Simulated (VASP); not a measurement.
# ZrHg (P4/mmm) in VASP: single point with PBEsol

Aim: the single point of ZrHg with PBEsol.

Program: VASP 6.6.1. These are calculated values, not measurements. Logs are shortened: lines on timing, memory, paths and dates and some standing lists are left out, and cuts for length are marked.

## Step 1: The cell of the first run

Symmetry: P4/mmm, No. 123, tetragonal system. Conventional cell: a = 3.056 Å, b = 3.056 Å, c = 4.291 Å, α = 90.00°, β = 90.00°, γ = 90.00°. Zr (site symmetry 4/mmm) has 8 Hg at 3.05 Å and 4 Zr at 3.06 Å within 4.0 Å. Within 4.0 Å of Hg (site symmetry 4/mmm) lie 8 Zr at 3.05 Å and 4 Hg at 3.06 Å.

## Step 2: Single point, PBEsol (biaxial strain in the a-b plane: -1.5 %)

INCAR reads:

```
ALGO = Normal ; EDIFF = 1E-6
ENCUT = 550 ; GGA = PS
GGA_COMPAT = F ; ISIF = 2
ISMEAR = 0 ; LASPH = T
LCHARG = F ; LREAL = F
LWAVE = F ; NBANDS = 23
NELM = 120 ; PREC = Accurate
SIGMA = 0.1
```

KPOINTS reads:

```
k-points
0
Gamma
  14 14 10
```

POSCAR reads:

```
ZrHg
1.0
    3.0562057830      0.0000000000      0.0000000000
    0.0000000000      3.0562057830      0.0000000000
    0.0000000000      0.0000000000      4.2912648059
Zr Hg
1 1
Direct
    0.5000000000      0.5000000000      0.5000000000
    0.0000000000      0.0000000000      0.0000000000
```

Potentials or basis: VASP PAW PBE potentials, release 64 (Zr_sv, Hg_sv_GW).

Started as:

```
> cat potpaw_PBE.64/Zr_sv/POTCAR potpaw_PBE.64/Hg_sv_GW/POTCAR > POTCAR
> mpirun -np 1 vasp_std > vasp.out
```

OUTCAR:

```text
EDIFF = 1E-6
   ENCUT = 550
   GGA = PS
   ISIF = 2
   ISMEAR = 0
   LASPH = T
   LREAL = F
   NELM = 120
   PREC = Accurate

 ion  position               nearest neighbor table
   1  0.500  0.500  0.500-   2 3.05   2 3.05   2 3.05   2 3.05   2 3.05   2 3.05   2 3.05   2 3.05

   2  0.000  0.000  0.000-   1 3.05   1 3.05   1 3.05   1 3.05   1 3.05   1 3.05   1 3.05   1 3.05

  LATTYP: Found a simple tetragonal cell.
 ALAT       =     3.0562057830
 C/A-ratio  =     1.4041151384

  Lattice vectors:

 A1 = (   3.0562057830,   0.0000000000,   0.0000000000)
 A2 = (   0.0000000000,   3.0562057830,   0.0000000000)
 A3 = (   0.0000000000,   0.0000000000,   4.2912648059)

Analysis of symmetry for initial positions (statically):
=====================================================================
 Subroutine PRICEL returns:
 Original cell was already a primitive cell.

 Routine SETGRP: Setting up the symmetry group for a
 simple tetragonal supercell.

 Subroutine GETGRP returns: Found 16 space group operations
 (whereof 16 operations were pure point group operations)
 out of a pool of 16 trial point group operations.

The static configuration has the point symmetry D_4h.

Analysis of symmetry for dynamics (positions and initial velocities):
=====================================================================
 Subroutine PRICEL returns:
 Original cell was already a primitive cell.

 Routine SETGRP: Setting up the symmetry group for a
 simple tetragonal supercell.

 Subroutine GETGRP returns: Found 16 space group operations
 (whereof 16 operations were pure point group operations)
 out of a pool of 16 trial point group operations.

The dynamic configuration has the point symmetry D_4h.

 Subroutine INISYM returns: Found 16 space group operations
 (whereof 16 operations are pure point group operations),
 and found     1 'primitive' translations

----------------------------------------------------------------------------------------

                                     Primitive cell

  volume of cell :      40.0821

  direct lattice vectors                    reciprocal lattice vectors
     3.056205783  0.000000000  0.000000000     0.327203098  0.000000000  0.000000000
     0.000000000  3.056205783  0.000000000     0.000000000  0.327203098  0.000000000
     0.000000000  0.000000000  4.291264806     0.000000000  0.000000000  0.233031529

  length of vectors
     3.056205783  3.056205783  4.291264806     0.327203098  0.327203098  0.233031529

  position of ions in fractional coordinates (direct lattice)
     0.500000000  0.500000000  0.500000000
     0.000000000  0.000000000  0.000000000

  ion indices of the primitive-cell ions
   primitive index   ion index
                 1           1
                 2           2

----------------------------------------------------------------------------------------

 KPOINTS: k-points

Automatic generation of k-mesh.
 Grid dimensions read from file:
 generate k-points for:   14   14   10

 Generating k-lattice:

  Cartesian coordinates                     Fractional coordinates (reciprocal lattice)
     0.023371650  0.000000000  0.000000000     0.071428571  0.000000000  0.000000000
     0.000000000  0.023371650  0.000000000     0.000000000  0.071428571  0.000000000
     0.000000000  0.000000000  0.023303153     0.000000000  0.000000000  0.100000000

  Length of vectors
     0.023371650  0.023371650  0.023303153

  Shift w.r.t. Gamma in fractional coordinates (k-lattice)
     0.000000000  0.000000000  0.000000000

 Subroutine IBZKPT returns following result:
 ===========================================

 Found    216 irreducible k-points:

 Following reciprocal coordinates:
            Coordinates               Weight
  0.000000  0.000000  0.000000      1.000000
  0.071429  0.000000  0.000000      4.000000
  0.142857  0.000000  0.000000      4.000000
  0.214286  0.000000  0.000000      4.000000
  0.285714  0.000000  0.000000      4.000000
  0.357143  0.000000  0.000000      4.000000
[... 16 lines left out ...]
  0.285714  0.214286  0.000000      8.000000
  0.357143  0.214286  0.000000      8.000000
 [... further k-points ...]
   k-points           NKPTS =    216   k-points in BZ     NKDIM =    216   number of bands    NBANDS=     23
   number of dos      NEDOS =    301   number of ions     NIONS =      2
   total plane-waves  NPLWV =  20736
   dimension x,y,z NGX =    24 NGY =   24 NGZ =   36
   dimension x,y,z NGXF=    48 NGYF=   48 NGZF=   72
   ions per type =               1   1
   NGX,Y,Z   is equivalent  to a cutoff of  13.06, 13.06, 13.95 a.u.
   NGXF,Y,Z  is equivalent  to a cutoff of  26.11, 26.11, 27.89 a.u.
 SYSTEM =  unknown system
   PREC   = accura    normal or accurate (medium, high low for compatibility)
   ISTART =      0    job   : 0-new  1-cont  2-samecut
   ICHARG =      2    charge: 1-file 2-atom 10-const
   ISPIN  =      1    spin polarized calculation?
   LNONCOLLINEAR =      F non collinear calculations
   LSORBIT =      F    spin-orbit coupling
   LASPH  =      T    aspherical Exc in radial PAW
   ENCUT  =  550.0 eV  40.42 Ry    6.36 a.u.   5.84  5.84  8.21*2*pi/ulx,y,z
   NELM   =    120;   NELMIN=  2; NELMDL= -5     # of ELM steps
   EDIFF  = 0.1E-05   stopping-criterion for ELM
   LREAL  =      F    real-space projection
[... 7 lines left out ...]
   TEBEG  =    0.0;   TEEND  =   0.0 temperature during run
   PSTRESS=    0.0 pullay stress
   NELECT =      32.0000    total number of electrons
   NUPDOWN=      -1.0000    fix difference up-down
   EMIN   =  10.00;   EMAX   =-10.00  energy-range for DOS
   EFERMI =   0.00;   METHOD = LEGACY
   ISMEAR =     0;   SIGMA  =   0.10  broadening in eV -4-tet -1-fermi 0-gaus
   EFERMI_NEDOS =   21; number of points for ismear=-14 and -15
   IALGO  =     38    algorithm
   IMIX   =      4    mixing-type and parameters
     AMIX     =   0.40;   BMIX     =  1.00
     AMIX_MAG =   1.60;   BMIX_MAG =  1.00
  volume/ion in A,a.u.               =      20.04       135.24
  Fermi-wavevector in a.u.,A,eV,Ry     =   1.518709  2.869944 31.381538  2.306478
  Thomas-Fermi vector in A             =   2.627793
   LORBIT       =      0    0 simple, 1 ext, 2 COOP (PROOUT), +10 PAW based schemes
   GGA     = PS    functional components
   LHFCALC =     F    Hartree Fock is set to
   AEXX    =    0.0000 exact exchange contribution
   IVDW    =     0    specifies the selected vdW correction
   LEPSILON=     F    determine dielectric tensor
   LRPA    =     F    only Hartree local field effects (RPA)
 non-spin polarized calculation
 Gauss-broadening in eV      SIGMA  =   0.10
  energy-cutoff  :      550.00
  volume of cell :       40.08
 maximum number of plane-waves:      1208
 NGX is ok and might be reduce to    24
   NGX = 11   NGY = 11   NGZ = 17

 number of electron      31.9999991 magnetization

 Free energy of the ion-electron system (eV)
  ---------------------------------------------------
  ext. energy  EPLUGINS =         0.00000000
  ---------------------------------------------------
  free energy    TOTEN  =       -10.27264957 eV

  energy without entropy =      -10.26247846  energy(sigma->0) =      -10.26756401

 E-fermi :   9.3323     XC(G=0): -12.2564

 val. band max:        9.3294583990   @ k =   0.1429   0.1429   0.0000
 cond. band min:       9.3385273612   @ k =   0.2143   0.0000   0.0000
 fundamental gap:      0.0090689622
 Fermi energy:         9.3322853162

 k-point     1 :       0.0000    0.0000    0.0000
  band No.  band energies     occupation
      1    -106.3594      2.00000
      2     -54.6225      2.00000
      3     -54.5954      2.00000
      4     -54.5954      2.00000
      5     -39.4347      2.00000
      6     -17.6474      2.00000
[... 15 lines left out ...]
     22      17.7031      0.00000
     23      17.7143      0.00000

 k-point     2 :       0.0714    0.0000    0.0000
  band No.  band energies     occupation
      1    -106.3594      2.00000
      2     -54.6223      2.00000
      3     -54.5972      2.00000
      4     -54.5952      2.00000
      5     -39.4306      2.00000
      6     -17.6431      2.00000
[... 15 lines left out ...]
     22      18.0027      0.00000
     23      18.3864      0.00000

 k-point     3 :       0.1429    0.0000    0.0000
  band No.  band energies     occupation
      1    -106.3593      2.00000
      2     -54.6219      2.00000
      3     -54.6025      2.00000
      4     -54.5948      2.00000
      5     -39.4191      2.00000
      6     -17.6311      2.00000
[... 15 lines left out ...]
     22      18.6028      0.00000
     23      18.7502      0.00000

 k-point     4 :       0.2143    0.0000    0.0000
  band No.  band energies     occupation
      1    -106.3591      2.00000
      2     -54.6213      2.00000
      3     -54.6101      2.00000
      4     -54.5942      2.00000
      5     -39.4024      2.00000
      6     -17.6137      2.00000
[... 15 lines left out ...]
     22      18.4984      0.00000
     23      19.7561      0.00000

 k-point     5 :       0.2857    0.0000    0.0000
  band No.  band energies     occupation
      1    -106.3589      2.00000
      2     -54.6206      2.00000
      3     -54.6185      2.00000
      4     -54.5936      2.00000
      5     -39.3838      2.00000
      6     -17.5943      2.00000
[... 434 lines left out ...]
 k-point    22 :       0.2143    0.2143    0.0000
  band No.  band energies     occupation
      1    -106.3587      2.00000
      2     -54.6202      2.00000
      3     -54.6091      2.00000
      4     -54.6089      2.00000
      5     -39.3707      2.00000
      6     -17.5780      2.00000
[... 15 lines left out ...]
     22      16.3123      0.00000
     23      19.8031      0.00000

 k-point    23 :       0.2857    0.2143    0.0000
  band No.  band energies     occupation
      1    -106.3585      2.00000
      2     -54.6194      2.00000
      3     -54.6173      2.00000
      4     -54.6083      2.00000
      5     -39.3524      2.00000
      6     -17.5574      2.00000
[... 15 lines left out ...]
     22      16.9758      0.00000
     23      19.8033      0.00000

 k-point    24 :       0.3571    0.2143    0.0000
  band No.  band energies     occupation
      1    -106.3583      2.00000
      2     -54.6249      2.00000
      3     -54.6188      2.00000
      4     -54.6077      2.00000
      5     -39.3358      2.00000
      6     -17.6714      2.00000
[... 15 lines left out ...]
     22      17.6731      0.00000
     23      19.7047      0.00000

 [... further k-points ...]

------------------------ aborting loop because EDIFF is reached ----------------------------------------

  FORCE on cell =-STRESS in cart. coord.  units (eV):
  Direction    XX          YY          ZZ          XY          YZ          ZX
  --------------------------------------------------------------------------------------
  -------------------------------------------------------------------------------------
  Total        0.7038060      0.7038060      0.3339223      0.0000000     -0.0000000      0.0000000
  in kB       28.1328073     28.1328073     13.3476714      0.0000000     -0.0000000      0.0000000
  external PRESSURE =      23.2044286 kB  Pullay stress =       0.0000000 kB

 VOLUME and BASIS-vectors are now :
 -----------------------------------------------------------------------------
  energy-cutoff  :      550.00
  volume of cell :       40.08
      direct lattice vectors                 reciprocal lattice vectors
     3.056205783  0.000000000  0.000000000     0.327203098  0.000000000  0.000000000
     0.000000000  3.056205783  0.000000000     0.000000000  0.327203098  0.000000000
     0.000000000  0.000000000  4.291264806     0.000000000  0.000000000  0.233031529

 POSITION                                       TOTAL-FORCE (eV/Angst)
 -----------------------------------------------------------------------------------
      1.52810      1.52810      2.14563         0.000000      0.000000      0.000000
      0.00000      0.00000      0.00000         0.000000      0.000000      0.000000
 -----------------------------------------------------------------------------------
    total drift:                                0.000000      0.000000      0.000000

  FREE ENERGIE OF THE ION-ELECTRON SYSTEM (eV)
  ---------------------------------------------------
  free  energy   TOTEN  =       -10.2726495711 eV

  energy  without entropy=      -10.2624784575  energy(sigma->0) =      -10.26756401
```

Wall time 1.9 min (1 thread of Intel Xeon Platinum 8375C at 2.90GHz (Ice Lake), shared host); peak memory 0.37 GiB.

Results:

```
Free energy            : -10.2726 eV
Pressure               : 2.3 GPa
Band gap on the k mesh : zero (bands 16 and 17 overlap by 1.57 eV)
```

Caveat: the cell differs from its parent crystal (biaxial strain in the a-b plane: -1.5 %); the PAW data sets were made with another functional, which shifts forces and pressure a little; spin-orbit coupling is left out, which moves the levels of the heavy elements.
